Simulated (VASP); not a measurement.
# Zr3TiAu2 (P4mm) in VASP: single point with PBEsol

Aim: the single point of Zr3TiAu2 with PBEsol.

Everything below comes from runs of VASP 6.6.1. Logs are shortened: lines on timing, memory, paths and dates and some standing lists are left out, and cuts for length are marked.

## 1. The cell of the first run

The structure is tetragonal, space group P4mm (No. 99). The conventional cell has a = 3.170 Å, b = 3.170 Å, c = 12.062 Å, α = 90.00°, β = 90.00°, γ = 90.00°. Zr (site symmetry 4mm) has 4 Au at 2.86 Å and 9 Zr at 3.17 to 3.76 Å within 3.8 Å. Zr (site symmetry 4mm) has 5 Au at 3.00 to 3.73 Å and 4 Ti at 3.08 Å and 5 Zr at 3.17 to 3.76 Å within 3.9 Å. Zr (site symmetry 4mm) has 4 Au at 2.97 Å and 8 Zr at 3.17 to 3.45 Å and 1 Ti at 3.56 Å within 3.9 Å. Within 3.6 Å of Ti (site symmetry 4mm) lie 4 Au at 2.76 Å and 5 Zr at 3.08 to 3.56 Å and 4 Ti at 3.17 Å. Au (site symmetry 4mm) has 4 Ti at 2.76 Å and 5 Zr at 2.97 to 3.73 Å and 4 Au at 3.17 Å within 3.8 Å. Au (site symmetry 4mm) has 8 Zr at 2.86 to 3.00 Å and 4 Au at 3.17 Å within 3.8 Å.

## 2. Single point, PBEsol (Cu replaced by Au, lengths x 1.005, strained)

INCAR reads:

```
SYSTEM = Zr3TiAu2
ALGO = All
EDIFF = 1E-6
ENCUT = 550
GGA = PS
GGA_COMPAT = .FALSE.
ISEARCH = 1
ISIF = 2
ISMEAR = 0
KPAR = 4
LASPH = .TRUE.
LCHARG = .FALSE.
LREAL = .FALSE.
LWAVE = .FALSE.
NBANDS = 44
NELM = 300
PREC = Accurate
SIGMA = 0.1
```

KPOINTS reads:

```
k-points
0
G
  6 6 2
  0 0 0
```

POSCAR reads:

```
Zr3TiAu2
1.0
    3.1700876416      0.0000000000      0.0000000000
    0.0000000000      3.1700876416      0.0000000000
    0.0000000000      0.0000000000     12.0623893514
Zr Ti Au
3 1 2
Direct
    0.0000000000      0.0000000000      0.6415915720
    0.0000000000      0.0000000000      0.3295713358
    0.5000000000      0.5000000000      0.8592905196
    0.5000000000      0.5000000000      0.1543111830
    0.0000000000      0.0000000000      0.0206173920
    0.5000000000      0.5000000000      0.4946169975
```

Potentials or basis: VASP PAW PBE potentials, release 64 (Zr_sv, Ti_sv, Au).

On the command line:

```
> cat potpaw_PBE.64/Zr_sv/POTCAR potpaw_PBE.64/Ti_sv/POTCAR potpaw_PBE.64/Au/POTCAR > POTCAR
> mpirun -np 4 vasp_std > vasp.out
```

OUTCAR:

```text
SYSTEM = Zr3TiAu2
   EDIFF = 1E-6
   ENCUT = 550
   GGA = PS
   ISIF = 2
   ISMEAR = 0
   LASPH = .TRUE.
   LREAL = .FALSE.
   NELM = 300
   PREC = Accurate

 ion  position               nearest neighbor table
   1  0.000  0.000  0.642-   6 2.86   6 2.86   6 2.86   6 2.86   3 3.45   3 3.45   3 3.45   3 3.45
                             2 3.76
   2  0.000  0.000  0.330-   6 3.00   6 3.00   6 3.00   6 3.00   4 3.08   4 3.08   4 3.08   4 3.08
                             5 3.73   1 3.76
   3  0.500  0.500  0.859-   5 2.97   5 2.97   5 2.97   5 2.97   1 3.45   1 3.45   1 3.45   1 3.45

   4  0.500  0.500  0.154-   5 2.76   5 2.76   5 2.76   5 2.76   2 3.08   2 3.08   2 3.08   2 3.08

   5  0.000  0.000  0.021-   4 2.76   4 2.76   4 2.76   4 2.76   3 2.97   3 2.97   3 2.97   3 2.97
                             2 3.73
   6  0.500  0.500  0.495-   1 2.86   1 2.86   1 2.86   1 2.86   2 3.00   2 3.00   2 3.00   2 3.00

  LATTYP: Found a simple tetragonal cell.
 ALAT       =     3.1700876416
 C/A-ratio  =     3.8050649430

  Lattice vectors:

 A1 = (   3.1700876416,   0.0000000000,   0.0000000000)
 A2 = (   0.0000000000,   3.1700876416,   0.0000000000)
 A3 = (   0.0000000000,   0.0000000000,  12.0623893514)

Analysis of symmetry for initial positions (statically):
=====================================================================
 Subroutine PRICEL returns:
 Original cell was already a primitive cell.

 Routine SETGRP: Setting up the symmetry group for a
 simple tetragonal supercell.

 Subroutine GETGRP returns: Found  8 space group operations
 (whereof  8 operations were pure point group operations)
 out of a pool of 16 trial point group operations.

The static configuration has the point symmetry C_4v.

Analysis of symmetry for dynamics (positions and initial velocities):
=====================================================================
 Subroutine PRICEL returns:
 Original cell was already a primitive cell.

 Routine SETGRP: Setting up the symmetry group for a
 simple tetragonal supercell.

 Subroutine GETGRP returns: Found  8 space group operations
 (whereof  8 operations were pure point group operations)
 out of a pool of 16 trial point group operations.

The dynamic configuration has the point symmetry C_4v.

 Subroutine INISYM returns: Found  8 space group operations
 (whereof  8 operations are pure point group operations),
 and found     1 'primitive' translations

----------------------------------------------------------------------------------------

                                     Primitive cell

  volume of cell :     121.2204

  direct lattice vectors                    reciprocal lattice vectors
     3.170087642  0.000000000  0.000000000     0.315448692  0.000000000  0.000000000
     0.000000000  3.170087642  0.000000000     0.000000000  0.315448692  0.000000000
     0.000000000  0.000000000 12.062389351     0.000000000  0.000000000  0.082902315

  length of vectors
     3.170087642  3.170087642 12.062389351     0.315448692  0.315448692  0.082902315

  position of ions in fractional coordinates (direct lattice)
     0.000000000  0.000000000  0.641591572
     0.000000000  0.000000000  0.329571336
     0.500000000  0.500000000  0.859290520
     0.500000000  0.500000000  0.154311183
     0.000000000  0.000000000  0.020617392
     0.500000000  0.500000000  0.494616998

  ion indices of the primitive-cell ions
   primitive index   ion index
                 1           1
                 2           2
                 3           3
                 4           4
                 5           5
                 6           6

----------------------------------------------------------------------------------------

 KPOINTS: k-points

Automatic generation of k-mesh.
 Grid dimensions read from file:
 generate k-points for:    6    6    2

 Generating k-lattice:

  Cartesian coordinates                     Fractional coordinates (reciprocal lattice)
     0.052574782  0.000000000  0.000000000     0.166666667  0.000000000  0.000000000
     0.000000000  0.052574782  0.000000000     0.000000000  0.166666667  0.000000000
     0.000000000  0.000000000  0.041451157     0.000000000  0.000000000  0.500000000

  Length of vectors
     0.052574782  0.052574782  0.041451157

  Shift w.r.t. Gamma in fractional coordinates (k-lattice)
     0.000000000  0.000000000  0.000000000

 Subroutine IBZKPT returns following result:
 ===========================================

 Found     20 irreducible k-points:

 Following reciprocal coordinates:
            Coordinates               Weight
  0.000000  0.000000  0.000000      1.000000
  0.166667  0.000000  0.000000      4.000000
  0.333333  0.000000  0.000000      4.000000
  0.500000  0.000000  0.000000      2.000000
  0.166667  0.166667  0.000000      4.000000
  0.333333  0.166667  0.000000      8.000000
[... 12 lines left out ...]
  0.500000  0.333333  0.500000      4.000000
  0.500000  0.500000  0.500000      1.000000
   k-points           NKPTS =     20   k-points in BZ     NKDIM =     20   number of bands    NBANDS=     44
   number of dos      NEDOS =    301   number of ions     NIONS =      6
   total plane-waves  NPLWV =  55296
   dimension x,y,z NGX =    24 NGY =   24 NGZ =   96
   dimension x,y,z NGXF=    48 NGYF=   48 NGZF=  192
   ions per type =               3   1   2
   NGX,Y,Z   is equivalent  to a cutoff of  12.59, 12.59, 13.23 a.u.
   NGXF,Y,Z  is equivalent  to a cutoff of  25.17, 25.17, 26.46 a.u.
 SYSTEM =  Zr3TiAu2
   PREC   = accura    normal or accurate (medium, high low for compatibility)
   ISTART =      0    job   : 0-new  1-cont  2-samecut
   ICHARG =      2    charge: 1-file 2-atom 10-const
   ISPIN  =      1    spin polarized calculation?
   LNONCOLLINEAR =      F non collinear calculations
   LSORBIT =      F    spin-orbit coupling
   LASPH  =      T    aspherical Exc in radial PAW
   ENCUT  =  550.0 eV  40.42 Ry    6.36 a.u.   6.06  6.06 23.07*2*pi/ulx,y,z
   NELM   =    300;   NELMIN=  2; NELMDL= -5     # of ELM steps
   EDIFF  = 0.1E-05   stopping-criterion for ELM
   LREAL  =      F    real-space projection
   EDIFFG = 0.1E-04   stopping-criterion for IOM
   NSW    =      0    number of steps for IOM
   IBRION =     -1    ionic relax: 0-MD 1-quasi-New 2-CG
   NFREE  =      0    steps in history (QN), initial steepest desc. (CG)
   ISIF   =      2    stress and relaxation
   ISYM   =      2    0-nonsym 1-usesym 2-fastsym
   POTIM  = 0.5000    time-step for ionic-motion
   TEBEG  =    0.0;   TEEND  =   0.0 temperature during run
   PSTRESS=    0.0 pullay stress
   NELECT =      70.0000    total number of electrons
   NUPDOWN=      -1.0000    fix difference up-down
   EMIN   =  10.00;   EMAX   =-10.00  energy-range for DOS
   EFERMI =   0.00;   METHOD = LEGACY
   ISMEAR =     0;   SIGMA  =   0.10  broadening in eV -4-tet -1-fermi 0-gaus
   EFERMI_NEDOS =   21; number of points for ismear=-14 and -15
   IALGO  =     58    algorithm
   IMIX   =      4    mixing-type and parameters
     AMIX     =   0.40;   BMIX     =  1.00
     AMIX_MAG =   1.60;   BMIX_MAG =  1.00
  volume/ion in A,a.u.               =      20.20       136.34
  Fermi-wavevector in a.u.,A,eV,Ry     =   1.363271  2.576209 25.286536  1.858508
  Thomas-Fermi vector in A             =   2.489688
   LORBIT       =      0    0 simple, 1 ext, 2 COOP (PROOUT), +10 PAW based schemes
   GGA     = PS    functional components
   LHFCALC =     F    Hartree Fock is set to
   AEXX    =    0.0000 exact exchange contribution
   IVDW    =     0    specifies the selected vdW correction
   LEPSILON=     F    determine dielectric tensor
   LRPA    =     F    only Hartree local field effects (RPA)
 non-spin polarized calculation
 Gauss-broadening in eV      SIGMA  =   0.10
  energy-cutoff  :      550.00
  volume of cell :      121.22
 maximum number of plane-waves:      3580
   NGX = 13   NGY = 13   NGZ = 47

 number of electron      70.0000007 magnetization

 Free energy of the ion-electron system (eV)
  ---------------------------------------------------
  ext. energy  EPLUGINS =         0.00000000
  ---------------------------------------------------
  free energy    TOTEN  =       -45.45779783 eV

  energy without entropy =      -45.42924195  energy(sigma->0) =      -45.44351989

 E-fermi :   9.0470     XC(G=0): -11.7401

 val. band max:        9.0430035503   @ k =   0.1667   0.0000   0.0000
 cond. band min:       9.0911788164   @ k =   0.3333   0.1667   0.0000
 fundamental gap:      0.0481752661
 Fermi energy:         9.0469592870

 k-point     1 :       0.0000    0.0000    0.0000
  band No.  band energies     occupation
      1     -47.8977      2.00000
      2     -39.7645      2.00000
      3     -39.7277      2.00000
      4     -39.6555      2.00000
      5     -24.2394      2.00000
      6     -24.1555      2.00000
[... 36 lines left out ...]
     43      11.2545      0.00000
     44      11.7253      0.00000

 k-point     2 :       0.1667    0.0000    0.0000
  band No.  band energies     occupation
      1     -47.8940      2.00000
      2     -39.7489      2.00000
      3     -39.7165      2.00000
      4     -39.6421      2.00000
      5     -24.2349      2.00000
      6     -24.1959      2.00000
[... 36 lines left out ...]
     43      11.3044      0.00000
     44      11.9260      0.00000

 k-point     3 :       0.3333    0.0000    0.0000
  band No.  band energies     occupation
      1     -47.8867      2.00000
      2     -39.7159      2.00000
      3     -39.6956      2.00000
      4     -39.6151      2.00000
      5     -24.2762      2.00000
      6     -24.2259      2.00000
[... 788 lines left out ...]
     43      11.8970      0.00000
     44      12.6953      0.00000

 k-point    20 :       0.5000    0.5000    0.5000
  band No.  band energies     occupation
      1     -47.8691      2.00000
      2     -39.6445      2.00000
      3     -39.6354      2.00000
      4     -39.5489      2.00000
      5     -24.2964      2.00000
      6     -24.2964      2.00000
[... 36 lines left out ...]
     43      12.0030      0.00000
     44      13.6745      0.00000

------------------------ aborting loop because EDIFF is reached ----------------------------------------

  FORCE on cell =-STRESS in cart. coord.  units (eV):
  Direction    XX          YY          ZZ          XY          YZ          ZX
  --------------------------------------------------------------------------------------
  -------------------------------------------------------------------------------------
  Total       -2.3467501     -2.3467501     -3.4683416      0.0000000      0.0000000      0.0000000
  in kB      -31.0171252    -31.0171252    -45.8412617      0.0000000      0.0000000      0.0000000
  external PRESSURE =     -35.9585040 kB  Pullay stress =       0.0000000 kB

 VOLUME and BASIS-vectors are now :
 -----------------------------------------------------------------------------
  energy-cutoff  :      550.00
  volume of cell :      121.22
      direct lattice vectors                 reciprocal lattice vectors
     3.170087642  0.000000000  0.000000000     0.315448692  0.000000000  0.000000000
     0.000000000  3.170087642  0.000000000     0.000000000  0.315448692  0.000000000
     0.000000000  0.000000000 12.062389351     0.000000000  0.000000000  0.082902315

 POSITION                                       TOTAL-FORCE (eV/Angst)
 -----------------------------------------------------------------------------------
      0.00000      0.00000      7.73913         0.000000      0.000000      1.870264
      0.00000      0.00000      3.97542         0.000000      0.000000     -1.076661
      1.58504      1.58504     10.36510        -0.000000      0.000000     -1.490295
      1.58504      1.58504      1.86136         0.000000     -0.000000      0.909198
      0.00000      0.00000      0.24870         0.000000      0.000000      0.342310
      1.58504      1.58504      5.96626         0.000000      0.000000     -0.554815
 -----------------------------------------------------------------------------------
    total drift:                                0.000000     -0.000000      0.003720

  FREE ENERGIE OF THE ION-ELECTRON SYSTEM (eV)
  ---------------------------------------------------
  free  energy   TOTEN  =       -45.4577978270 eV

  energy  without entropy=      -45.4292426649  energy(sigma->0) =      -45.44352025
```

It took 2.9 min on 4 MPI ranks of Intel Xeon Platinum 8259CL at 2.50GHz (Skylake/Cascade Lake), shared host; peak memory 0.38 GiB.

What came out:

```
Free energy            : -45.4578 eV
Pressure               : -3.6 GPa
Largest force          : 1.870 eV/Å
Band gap on the k mesh : zero (bands 35 and 36 overlap by 0.97 eV)
```

Forces on the atoms (eV/Å):
```
Zr   0.000  0.000  1.870
Zr   0.000  0.000 -1.077
Zr   0.000  0.000 -1.490
Ti   0.000  0.000  0.909
Au   0.000  0.000  0.342
Au   0.000  0.000 -0.555
```

Levels at points of the mesh, in eV from the Fermi level:
```csv
k point,band 33,band 34,band 35,band 36,band 37,band 38
"(0.00, 0.00, 0.00)",-0.96,-0.45,-0.38,0.35,0.90,0.90
"(0.50, 0.00, 0.00)",-0.40,-0.35,-0.24,0.18,0.23,0.25
"(0.50, 0.50, 0.00)",-1.15,-1.15,-0.36,-0.36,1.56,1.68
"(0.00, 0.00, 0.50)",-0.83,-0.45,-0.29,0.29,0.94,0.94
"(0.50, 0.00, 0.50)",-0.71,-0.65,-0.16,-0.07,0.35,0.49
"(0.50, 0.50, 0.50)",-1.57,-1.57,0.32,0.32,0.90,0.90
```

Caveat: the cell differs from its parent crystal (Cu replaced by Au, lengths x 1.005, strained); the cell stands under tension; the PAW data sets were made with another functional, which shifts forces and pressure a little; spin-orbit coupling is left out, which moves the levels of the heavy elements.

The gap in the log of VASP goes by the Fermi energy; the results here count the filled bands.